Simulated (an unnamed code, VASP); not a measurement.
## Cross-check of BeTe between VASP and the unnamed code

Aim: how closely do two programs agree when they are given the same cell, functional and k mesh? The cell is taken from a series of VASP runs on this material, whose earlier steps may have relaxed, scaled or displaced it; both programs get it as it stands.

Calculated with the unnamed code; plane waves, with VASP 6.6.1 beside it; relaxation of cell and atoms at PBEsol, spin-orbit coupling.

## Step 1: Set-up

The structure is cubic, space group F-43m (No. 216). Conventional cell: a = 5.615 Å, b = 5.615 Å, c = 5.615 Å, α = 90.00°, β = 90.00°, γ = 90.00°. Te has 4 Be at 2.43 Å nearest. Nearest to Be lie 4 Te at 2.43 Å. Farther neighbours and most contacts between anions are not listed.

## Step 2: unnamed code: relaxation of cell and atoms, PBEsol, spin-orbit coupling

The unnamed code runs on its fully relativistic PAW (standard-fr) files.

The relaxed volume is the usual yardstick between codes: its relative difference is about their pressure difference at one cell divided by the bulk modulus.

Contents of input.yaml:

```yaml
crystal:
  lattice:
    - [0.0, 2.8074080074, 2.8074080074]
    - [2.8074080074, 0.0, 2.8074080074]
    - [2.8074080074, 2.8074080074, 0.0]
  atoms:
    - { symbol: Te, position: [0.75, 0.75, 0.75] }
    - { symbol: Be, position: [0.0, 0.0, 0.0] }
hamiltonian:
  xc: pbesol
  pseudopotentials: { kind: paw_fr }
magnetization:
  noncollinear: true
  spin_orbit: true
kpoints:
  mp_grid: { grid: [6, 6, 6] }
scf:
  occupations: { method: gaussian, width: 0.03 }
relax:
  f_tol: 0.01
  max_steps: 60
  cell: { stress_tol: 0.05 }
output:
  forces: true
  stress: true
```

Launch:

```console
> dft run input.yaml --threads 4 --pin off --max-ram 9216MiB --backend cpu --events-out ev --progress --plain --runs-dir out
```

Numbers of over 12 decimals in the logs are rounded to 6 here.

The log of the run:

```text
Engine: dft, aarch64-unknown-linux-gnu
Pseudopotentials: kind: paw_fr
Pseudopotential: Te, paw_fr, valence charge 16, recommended cutoff 420 eV (normal), Te.paw#standard-fr
Pseudopotential: Be, paw_fr, valence charge 2, recommended cutoff 420 eV (normal), Be.paw#standard-fr
Functional definition: PBEsol
  exchange = pbesol_x
  correlation = pbesol_c
non-collinear run that drives no moment, with spin-orbit: no starting moment large enough to seed its density (crystal.atoms[].spin), no starting occupations that ask for one, no magnetisation constraint and no magnetic field, so the semilocal B_xc is pinned to zero
Crystal: 2 atoms, lattice volume = 44.253 Å³
Basis set: ecut = 420 eV, 893 PW (Γ), exchange–correlation on 54×54×54 points (8 copies of the dense FFT grid, shifted against one another)
Bands: 26, of which v1, the nominal top of the filled ones, is band 18 counted from 1 (17 counted from 0)
Symmetry: 24 space group operations + 24 with time reversal
Magnetic group: BNS 216.75 (UNI 1577), of the structure as read, at distance tolerance 3.5e-5 Å
k-points: 16 of 216 (time reversal used)
Projection manifold: j_resolved (fully-relativistic pseudo-atomic orbitals)
Non-local potential: Te, projectors of the file, l = 0: 2, l = 1: 4, l = 2: 4, l = 3: 4
Non-local potential: Be, projectors of the file, l = 0: 2, l = 1: 4, l = 2: 2
PAW form: soft (Blöchl's): semilocal exchange-correlation on the pseudo side does not see the compensation charge
PAW frozen core: Te, regenerated for the run's functional, and the local potential with it (the file was generated under x = pbe(κ = 0.804, μ = 0.219515), c = pbe(β = 0.066725))
PAW frozen core: Be, regenerated for the run's functional, and the local potential with it (the file was generated under x = pbe(κ = 0.804, μ = 0.219515), c = pbe(β = 0.066725))
PAW one-centre angular grid: Te, 590 points (default); XC on 64 Gauss nodes
PAW one-centre angular grid: Be, 110 points (default); XC on 64 Gauss nodes
Initial density: superposition of atomic densities (chi_scale 0.1, normalization cell, long waves kept (reshape's long-wave potential 0.00 eV rms))
Initial wavefunctions: pseudopotential atomic-orbital guess
Functional: x = pbesol(κ = 0.804, μ = 0.123457), c = pbesol(β = 0.046)
SCF iter   1: F=—  HF=-6995.342499 eV  |F-HF|=—  |Δ(HF+E_count)|=         —  Δρ=2.91e-2  dr2=4.67e-1  dr2_m=0.00e0 (ungated)  ethr=3.10e-3  |M|=0.00e0 ∫|m|=0.00e0 μB  |m|>n=0.0e0 m-floor=0.0e0 τ_xc=0.0e0  β_m=0.30  ⟨swp⟩=9.9  Hψ=2798  notcnv=0
preconditioner: auto → none  [insulator: Δε(μ)=1.634 eV  Ē_g=10.292 eV  σ=0.030 eV  W_gap=1.00  n_scr=14 (ndim 8)  ℏωp=15.8 eV  f_vac=0.000  D(μ)=0.00/eV (n_scr^D=0)  ε∞_Penn≈3.4]
SCF iter   2: F=—  HF=-6995.238326 eV  |F-HF|=—  |Δ(HF+E_count)|=   1.04e-1  Δρ=1.80e-2  dr2=1.59e-1  dr2_m=0.00e0 (ungated)  ethr=2.59e-3  |M|=0.00e0 ∫|m|=0.00e0 μB  |m|>n=0.0e0 m-floor=0.0e0 τ_xc=0.0e0  β_m=0.51  ⟨swp⟩=1.9  Hψ=610  notcnv=0  defer=36
SCF iter   3: F=—  HF=-6995.197183 eV  |F-HF|=—  |Δ(HF+E_count)|=   4.11e-2  Δρ=2.61e-3  dr2=2.51e-3  dr2_m=0.00e0 (ungated)  ethr=8.83e-4  |M|=0.00e0 ∫|m|=0.00e0 μB  |m|>n=0.0e0 m-floor=0.0e0 τ_xc=0.0e0  β_m=0.64  ⟨swp⟩=2.1  Hψ=556  notcnv=0  defer=44
SCF iter   4: F=—  HF=-6995.197428 eV  |F-HF|=—  |Δ(HF+E_count)|=   2.45e-4  Δρ=6.30e-4  dr2=2.50e-4  dr2_m=0.00e0 (ungated)  ethr=1.39e-5  |M|=0.00e0 ∫|m|=0.00e0 μB  |m|>n=0.0e0 m-floor=0.0e0 τ_xc=0.0e0  β_m=0.70  ⟨swp⟩=2.1  Hψ=583  notcnv=0  defer=44
SCF iter   5: F=—  HF=-6995.197335 eV  |F-HF|=—  |Δ(HF+E_count)|=   9.22e-5  Δρ=1.76e-4  dr2=1.41e-5  dr2_m=0.00e0 (ungated)  ethr=1.39e-6  |M|=0.00e0 ∫|m|=0.00e0 μB  |m|>n=0.0e0 m-floor=0.0e0 τ_xc=0.0e0  β_m=0.66  ⟨swp⟩=2.1  Hψ=655  notcnv=0  defer=44
SCF iter   6: F=—  HF=-6995.197334 eV  |F-HF|=—  |Δ(HF+E_count)|=   1.48e-6  Δρ=4.60e-5  dr2=1.27e-6  dr2_m=0.00e0 (ungated)  ethr=7.84e-8  |M|=0.00e0 ∫|m|=0.00e0 μB  |m|>n=0.0e0 m-floor=0.0e0 τ_xc=0.0e0  β_m=0.83  ⟨swp⟩=2.8  Hψ=684  notcnv=0  defer=44
SCF iter   7: F=-6995.197334 eV  HF=-6995.197334 eV  |F-HF|=4.13e-9  |Δ(HF+E_count)|=   3.53e-7  Δρ=3.95e-6  dr2=7.90e-9  dr2_m=0.00e0 (ungated)  ethr=5.56e-10  |M|=0.00e0 ∫|m|=0.00e0 μB  |m|>n=0.0e0 m-floor=0.0e0 τ_xc=0.0e0  ⟨swp⟩=3.0  Hψ=1552  notcnv=0
SCF 1 converged in 7 iterations: F = -6995.197334 eV  dr2 = 7.90e-9
  greatest PAW one-centre occupation: 0.998 electrons in one spin orbital (limit 2), on the Te atom at site 0 (counted from 0), in its partial waves of l = 2
relax step   1: F+E_penalty+E_count = -6995.19733366 eV  Δ(F+E_penalty+E_count) = +0.000e0 eV  max|allowed force component| = 1.388e-16 eV/Å  Δτ_max = 0.0000 Å  P = -0.262 GPa  Ω = 44.253 Å³  (7 SCF iters, dr2 threshold 1.00e-7 eV, accepted)
[...]
relax step   2: F+E_penalty+E_count = -6995.19751080 eV  Δ(F+E_penalty+E_count) = -1.771e-4 eV  max|allowed force component| = 6.722e-17 eV/Å  Δτ_max = 0.0000 Å  P = +0.097 GPa  Ω = 43.989 Å³  energy of the carried Pulay correction = +3.901e-5 eV  (4 SCF iters, dr2 threshold 1.71e-7 eV, accepted)
[...]
relax step   3: F+E_penalty+E_count = -6995.19752139 eV  Δ(F+E_penalty+E_count) = -1.058e-5 eV  max|allowed force component| = 5.132e-17 eV/Å  Δτ_max = 0.0000 Å  P = -0.001 GPa  Ω = 44.060 Å³  energy of the carried Pulay correction = +2.850e-5 eV  (4 SCF iters, dr2 threshold 2.34e-8 eV, accepted)
[...]
relax step   4: F+E_penalty+E_count = -6995.19750394 eV  Δ(F+E_penalty+E_count) = +1.745e-5 eV  max|allowed force component| = 4.134e-17 eV/Å  Δτ_max = 0.0000 Å  P = -0.001 GPa  Ω = 44.060 Å³  stress off target by 1.17e-3 GPa  SCF on the basis re-selected at this cell (its energy is not comparable with the rows above)  (6 SCF iters)
basis re-selected at this cell: Δ(F+E_penalty+E_count) = +1.745e-5 eV, ΔP = -0.000 GPa vs the last step (what re-selecting the basis moved, of the pressure what is left beyond the Pulay correction that the steps carried, after the strain that the cell walked since its last selection, with what the two solves' SCF thresholds leave and, on support functions, any second-order correction that the steps lacked; it is no m [...]
SCF converged after 6 iterations
Magnetization: |M| = 0.0000 μB,  M = (+0.0000, +0.0000, +0.0000) μB
Absolute magnetization: 0.0000 μB (∫|m|)
  site 0: m = (+0.0000, +0.0000, +0.0000) μB, |m| = 0.0000 μB  (R = 1.00 Å)
  site 1: m = (+0.0000, +0.0000, +0.0000) μB, |m| = 0.0000 μB  (R = 1.00 Å)
Free energy (F): -6995.197504 eV
Harris-Foulkes:  -6995.197504 eV  (|F-HF|=1.00e-11)
Internal energy: -6995.197504 eV  (E = F + TS)
E sigma→0 (E₀):  -6995.197504 eV
Fermi energy:    8.562768 eV
--- Per-component energies (eV) ---
  E_band       = -266.319317
  E_kinetic    = 200.772733
  E_local      = -1361.007569  (includes V_loc(G=0)·N_el)
  E_nonlocal   = -302.219720
  E_hartree    = 852.048221
  E_xc         = -142.672037
  E_vxc        = -124.618584  (∫ρ·V_xc dr)
  E_paw        = -4645.793944  (= ΣΔE_a)
  E_vpaw       = -383.342316  (= ΣTr[D̂ρ^β])
  E_aug_tail   = -0.000202  (compensation charges beyond the density's cutoff)
  E_ewald      = -1596.712935
  E_core_change = 0.387950  (= ΣΔE_core)
  E_smearing   = -0.000000  (= −TS)
  E_closure    = -0.000000  (closes the sum)
  Σ components = -6995.197504   (vs F -6995.197504, Δ=0.00e0)
--- Forces (eV/Å), atoms counted from 1 ---
  atom   1  Te     0.00000000     0.00000000     0.00000000
  atom   2  Be    -0.00000000    -0.00000000     0.00000000
  max |Σ_I F_I| component: 1.12e-16 eV/Å
--- Stress (GPa, compression-positive) ---
       -0.001168      -0.000000       0.000000
        0.000000      -0.001168       0.000000
        0.000000       0.000000      -0.001168
  P = ⅓ Tr σ = -0.0012 GPa (-0.012 kbar)
--- Relaxed structure (3 steps of the walk, 3 accepted, 1 SCFs on fresh bases) ---
  F+E_penalty+E_count = -6995.19750394 eV   max|allowed force component| = 4.134e-17 eV/Å   (the final SCF, on the basis selected at the relaxed cell)
  cell:  # Å, volume = 44.0600 Å³
    - [0, 2.803313, 2.803313]
    - [2.803313, 0, 2.803313]
    - [2.803313, 2.803313, 0]
  atoms:
    - { symbol: Te, position: [0.750000, 0.750000, 0.750000] }
    - { symbol: Be, position: [0, 0, 0] }
```

The job ended after 4.9 s (4 threads of Arm Neoverse V1, shared host; peak memory 0.45 GiB; 16 s of CPU time).

## Step 3: VASP: relaxation of cell and atoms, PBEsol, spin-orbit coupling

The same cell, functional, mesh and smearing now go to VASP, with its own data sets and cutoff.

Lines of VASP's logs that name or quote its potential files are left out.

Contents of INCAR:

```
SYSTEM = BeTe
PREC = Accurate
ENCUT = 450
EDIFF = 1E-06
NELM = 100
ISMEAR = 0
SIGMA = 0.03
LREAL = .FALSE.
ALGO = Normal
GGA = PS
LNONCOLLINEAR = .TRUE.
MAGMOM = 0 0 0 0 0 0
NBANDS = 20
GGA_COMPAT = .FALSE.
LASPH = .TRUE.
LSORBIT = .TRUE.
LORBIT = 11
LWAVE = .FALSE.
LCHARG = .FALSE.
KPAR = 2
IBRION = 2
NSW = 50
ISIF = 3
EDIFFG = -0.01
```

Contents of POSCAR:

```
BeTe
1.0
    0.0000000000      2.8074080074      2.8074080074
    2.8074080074      0.0000000000      2.8074080074
    2.8074080074      2.8074080074      0.0000000000
Te Be
1 1
Direct
    0.7500000000      0.7500000000      0.7500000000
    0.0000000000      0.0000000000      0.0000000000
```

Contents of KPOINTS:

```
Automatic mesh
0
Gamma
6 6 6
0 0 0
```

The projector-augmented-wave data sets are Te and Be (PBE family, release 64).

Launch:

```console
> mpirun -np 2 vasp_ncl
```

The log of the run:

```text
[banner, memory and clock lines left out]
running    2 mpi-ranks, on    1 nodes
 distrk:  each k-point on    1 cores,    2 groups
 distr:  one band on    1 cores,    1 groups

 POSCAR found type information on POSCAR TeBe
 POSCAR found :  2 types and       2 ions
|                                                                             |
|               ----> ADVICE to this user running VASP <----                  |
|                                                                             |
|     You enforced a specific xc type in the INCAR file but a different       |
|     [... a line on the potential file left out ...]
|     I HOPE YOU KNOW WHAT YOU ARE DOING!                                     |
|                                                                             |

 LDA part: xc-table for (Slater+PW92), standard interpolation
 POSCAR, INCAR and KPOINTS ok, starting setup
 FFT: planning ... GRIDC
 FFT: planning ... GRID_SOFT
 FFT: planning ... GRID
 WAVECAR not read
 entering main loop
       N       E                     dE             d eps       ncg     rms          rms(c)
DAV:   1     0.211938844337E+02    0.21194E+02   -0.25966E+03   880   0.577E+02
DAV:   2    -0.669807211839E+01   -0.27892E+02   -0.25736E+02  1176   0.108E+02
DAV:   3    -0.840914655228E+01   -0.17111E+01   -0.16953E+01  1156   0.277E+01
DAV:   4    -0.843716973197E+01   -0.28023E-01   -0.28013E-01  1164   0.395E+00
DAV:   5    -0.843763985131E+01   -0.47012E-03   -0.47011E-03  1116   0.473E-01    0.490E+00
DAV:   6    -0.833271994929E+01    0.10492E+00   -0.34394E-02  1076   0.134E+00    0.297E+00
DAV:   7    -0.829753997884E+01    0.35180E-01   -0.30508E-02  1144   0.114E+00    0.188E+00
DAV:   8    -0.829517260017E+01    0.23674E-02   -0.54145E-03  1144   0.477E-01    0.274E-01
DAV:   9    -0.829518748487E+01   -0.14885E-04   -0.83132E-04  1076   0.219E-01    0.501E-02
DAV:  10    -0.829524073501E+01   -0.53250E-04   -0.79604E-05  1032   0.638E-02    0.148E-02
DAV:  11    -0.829524899026E+01   -0.82553E-05   -0.96897E-06  1076   0.215E-02    0.801E-03
DAV:  12    -0.829524940477E+01   -0.41452E-06   -0.34667E-07   924   0.429E-03
   1 F= -.82952494E+01 E0= -.82952494E+01  d E =-.829525E+01  mag=     0.0000     0.0000     0.0000
 curvature:   0.00 expect dE= 0.000E+00 dE for cont linesearch  0.000E+00
 trial: gam= 0.00000 g(F)=  0.378E-47 g(S)=  0.123E-05 ort = 0.000E+00 (trialstep = 0.100E+01)
 search vector abs. value=  0.123E-05
 reached required accuracy - stopping structural energy minimisation
```

OUTCAR, selected parts (step 3):

```text
ion  position               nearest neighbor table
   1  0.750  0.750  0.750-   2 2.43   2 2.43   2 2.43   2 2.43
   2  0.000  0.000  0.000-   1 2.43   1 2.43   1 2.43   1 2.43

  LATTYP: Found a face centered cubic cell.
 ALAT       =     5.6148160148

 Subroutine GETGRP returns: Found 24 space group operations
 (whereof 24 operations were pure point group operations)

The static configuration has the point symmetry T_d .

 Found     22 irreducible k-points:

   k-points           NKPTS =     22   k-points in BZ     NKDIM =     22   number of bands    NBANDS=     20

   dimension x,y,z NGX =    28 NGY =   28 NGZ =   28
   dimension x,y,z NGXF=    56 NGYF=   56 NGZF=   56

   ENCUT  =  450.0 eV  33.07 Ry    5.75 a.u.   6.87  6.87  6.87*2*pi/ulx,y,z

   NELECT =       8.0000    total number of electrons

 k-points in reciprocal lattice and weights: Automatic mesh
   0.00000000  0.00000000  0.00000000       0.005
   0.16666667  0.00000000  0.00000000       0.019
  -0.16666667  0.00000000  0.00000000       0.019
   0.33333333  0.00000000  0.00000000       0.019
  -0.33333333  0.00000000  0.00000000       0.019
   0.50000000  0.00000000  0.00000000       0.019
   0.16666667  0.16666667  0.00000000       0.028
   0.33333333  0.16666667  0.00000000       0.056
  -0.33333333 -0.16666667  0.00000000       0.056
[...]
-0.33333333  0.33333333  0.16666667       0.111
  -0.33333333  0.50000000  0.16666667       0.056

 average (electrostatic) potential at core
       1 -88.4920       2 -34.7970

 E-fermi :   5.5557

 k-point     1 :       0.0000    0.0000    0.0000
  band No.  band energies     occupation
    ...
      4       4.4844      1.00000
      5       5.4010      1.00000
      6       5.4010      1.00000
      7       5.4010      1.00000
      8       5.4010      1.00000
      9       8.6672      0.00000
     10       8.6672      0.00000
     11       8.7193      0.00000
     12       8.7193      0.00000
     13       8.7193      0.00000
    ...

 k-point     2 :       0.1667    0.0000    0.0000
  band No.  band energies     occupation
    ...
      4       2.9927      1.00000
      5       4.5007      1.00000
      6       4.5007      1.00000
      7       4.9866      1.00000
      8       4.9881      1.00000
      9       8.5488      0.00000
     10       8.5488      0.00000
     11       9.2032      0.00000
     12       9.2032      0.00000
     13       9.2823      0.00000
    ...

 k-point     3 :      -0.1667    0.0000    0.0000
  band No.  band energies     occupation
    ...
      4       2.9927      1.00000
      5       4.5007      1.00000
      6       4.5007      1.00000
      7       4.9866      1.00000
      8       4.9881      1.00000
      9       8.5488      0.00000
     10       8.5488      0.00000
     11       9.2032      0.00000
     12       9.2032      0.00000
     13       9.2823      0.00000
    ...

  Total        0.0041268      0.0041268      0.0041268      0.0000000      0.0000000      0.0000000
  in kB        0.1494095      0.1494095      0.1494095      0.0000000      0.0000000      0.0000000
  external PRESSURE =       0.1494095 kB  Pullay stress =       0.0000000 kB

  energy-cutoff  :      450.00
  volume of cell :       44.25
      direct lattice vectors                 reciprocal lattice vectors
     0.000000000  2.807408007  2.807408007    -0.178100226  0.178100226  0.178100226
     2.807408007  0.000000000  2.807408007     0.178100226 -0.178100226  0.178100226
     2.807408007  2.807408007  0.000000000     0.178100226  0.178100226 -0.178100226

 POSITION                                       TOTAL-FORCE (eV/Angst)
 -----------------------------------------------------------------------------------
      4.21111      4.21111      4.21111         0.000000      0.000000      0.000000
      0.00000      0.00000      0.00000        -0.000000     -0.000000     -0.000000
 -----------------------------------------------------------------------------------
    total drift:                               -0.000000     -0.000000     -0.000000

  FREE ENERGIE OF THE ION-ELECTRON SYSTEM (eV)
  ---------------------------------------------------
  free  energy   TOTEN  =        -8.2952494048 eV

  energy  without entropy=       -8.2952494048  energy(sigma->0) =       -8.29524940

 reached required accuracy - stopping structural energy minimisation

 Spin-Orbit-Coupling matrix elements
 Ion:    1  E_soc:     -0.1735489
 Ion:    2  E_soc:     -0.0000083

 total charge
# of ion       s       p       d       tot
------------------------------------------
    1        1.332   2.143   0.034   3.509
    2        0.372   0.578   0.000   0.951
--------------------------------------------------
tot          1.705   2.721   0.034   4.460

 magnetization (x)
# of ion       s       p       d       tot
------------------------------------------
    1       -0.000  -0.000   0.000  -0.000
    2        0.000  -0.000   0.000  -0.000
--------------------------------------------------
tot          0.000  -0.000   0.000  -0.000

 magnetization (y)
# of ion       s       p       d       tot
------------------------------------------
    1       -0.000   0.000   0.000   0.000
    2        0.000  -0.000   0.000  -0.000
--------------------------------------------------
tot         -0.000  -0.000   0.000  -0.000

 magnetization (z)
# of ion       s       p       d       tot
------------------------------------------
    1       -0.000   0.000  -0.000   0.000
    2        0.000  -0.000   0.000   0.000
--------------------------------------------------
tot          0.000  -0.000  -0.000   0.000

[... 3 further parts left out ...]
```

CONTCAR:

```
BeTe
   1.00000000000000
     0.0000000000000000    2.8074080073999998    2.8074080073999998
     2.8074080073999998    0.0000000000000000    2.8074080073999998
     2.8074080073999998    2.8074080073999998    0.0000000000000000
  Te              Be
     1     1
Direct
     0.7500000000000000    0.7500000000000000    0.7500000000000000
     0.0000000000000000    0.0000000000000000    0.0000000000000000
```

## Step 4: Differences

Known differences besides the potentials themselves: spin-orbit coupling enters by fully relativistic files in the unnamed code and inside the spheres in VASP; both relaxations stop at a tolerance, which leaves soft axes loose, and VASP keeps its plane-wave basis; the data sets hold 18 valence electrons in the unnamed code (fully relativistic PAW (standard-fr) files) and 8 in VASP; the cutoff is 420 eV in the unnamed code and 450 eV in VASP; the unnamed code makes its cores anew for this functional, VASP keeps those of its PBE data sets; the unnamed code adds a Pulay correction to the stress that steers its cell, VASP none. Total energies have different zeros and are not compared.

Both answers:

```tsv
quantity	unnamed code	VASP	difference
volume (Å³)	44.06	44.25	-0.44 %
edge a after relaxation, in the typed setting (Å)	3.965	3.970	-0.15 %
```

The walks stopped with 0.00 GPa left in the unnamed code and 0.01 GPa in VASP; each walk ends within a tolerance, so the volume difference is uncertain by about these residues over the bulk modulus, most in soft cells.

## Step 5: Results

```
difference in volume (relaxation of cell and atoms, PBEsol, spin-orbit coupling) : -0.44 %
```

The difference in volume is -0.44 % (relaxation of cell and atoms, PBEsol, spin-orbit coupling), within the 1.2 % picked in this series as the mark of a large difference, as far as the stopping tolerances let one tell. Such differences can come from data sets, numerical settings and the points named under the comparisons, not from the functional's error against experiment.

[Lines on the potential files, build, host, timing and source positions are cut from VASP's logs without a mark.]

[Logs are printed without paths, hosts, clocks, repeated set-up lines and the standing remarks that a program may print on its own settings, such as how far it seeks lower states.]

[Hosts, paths, dates, database ids (printed as entryN), source tags and the programs' standing remarks are cut or masked in the printed files.]
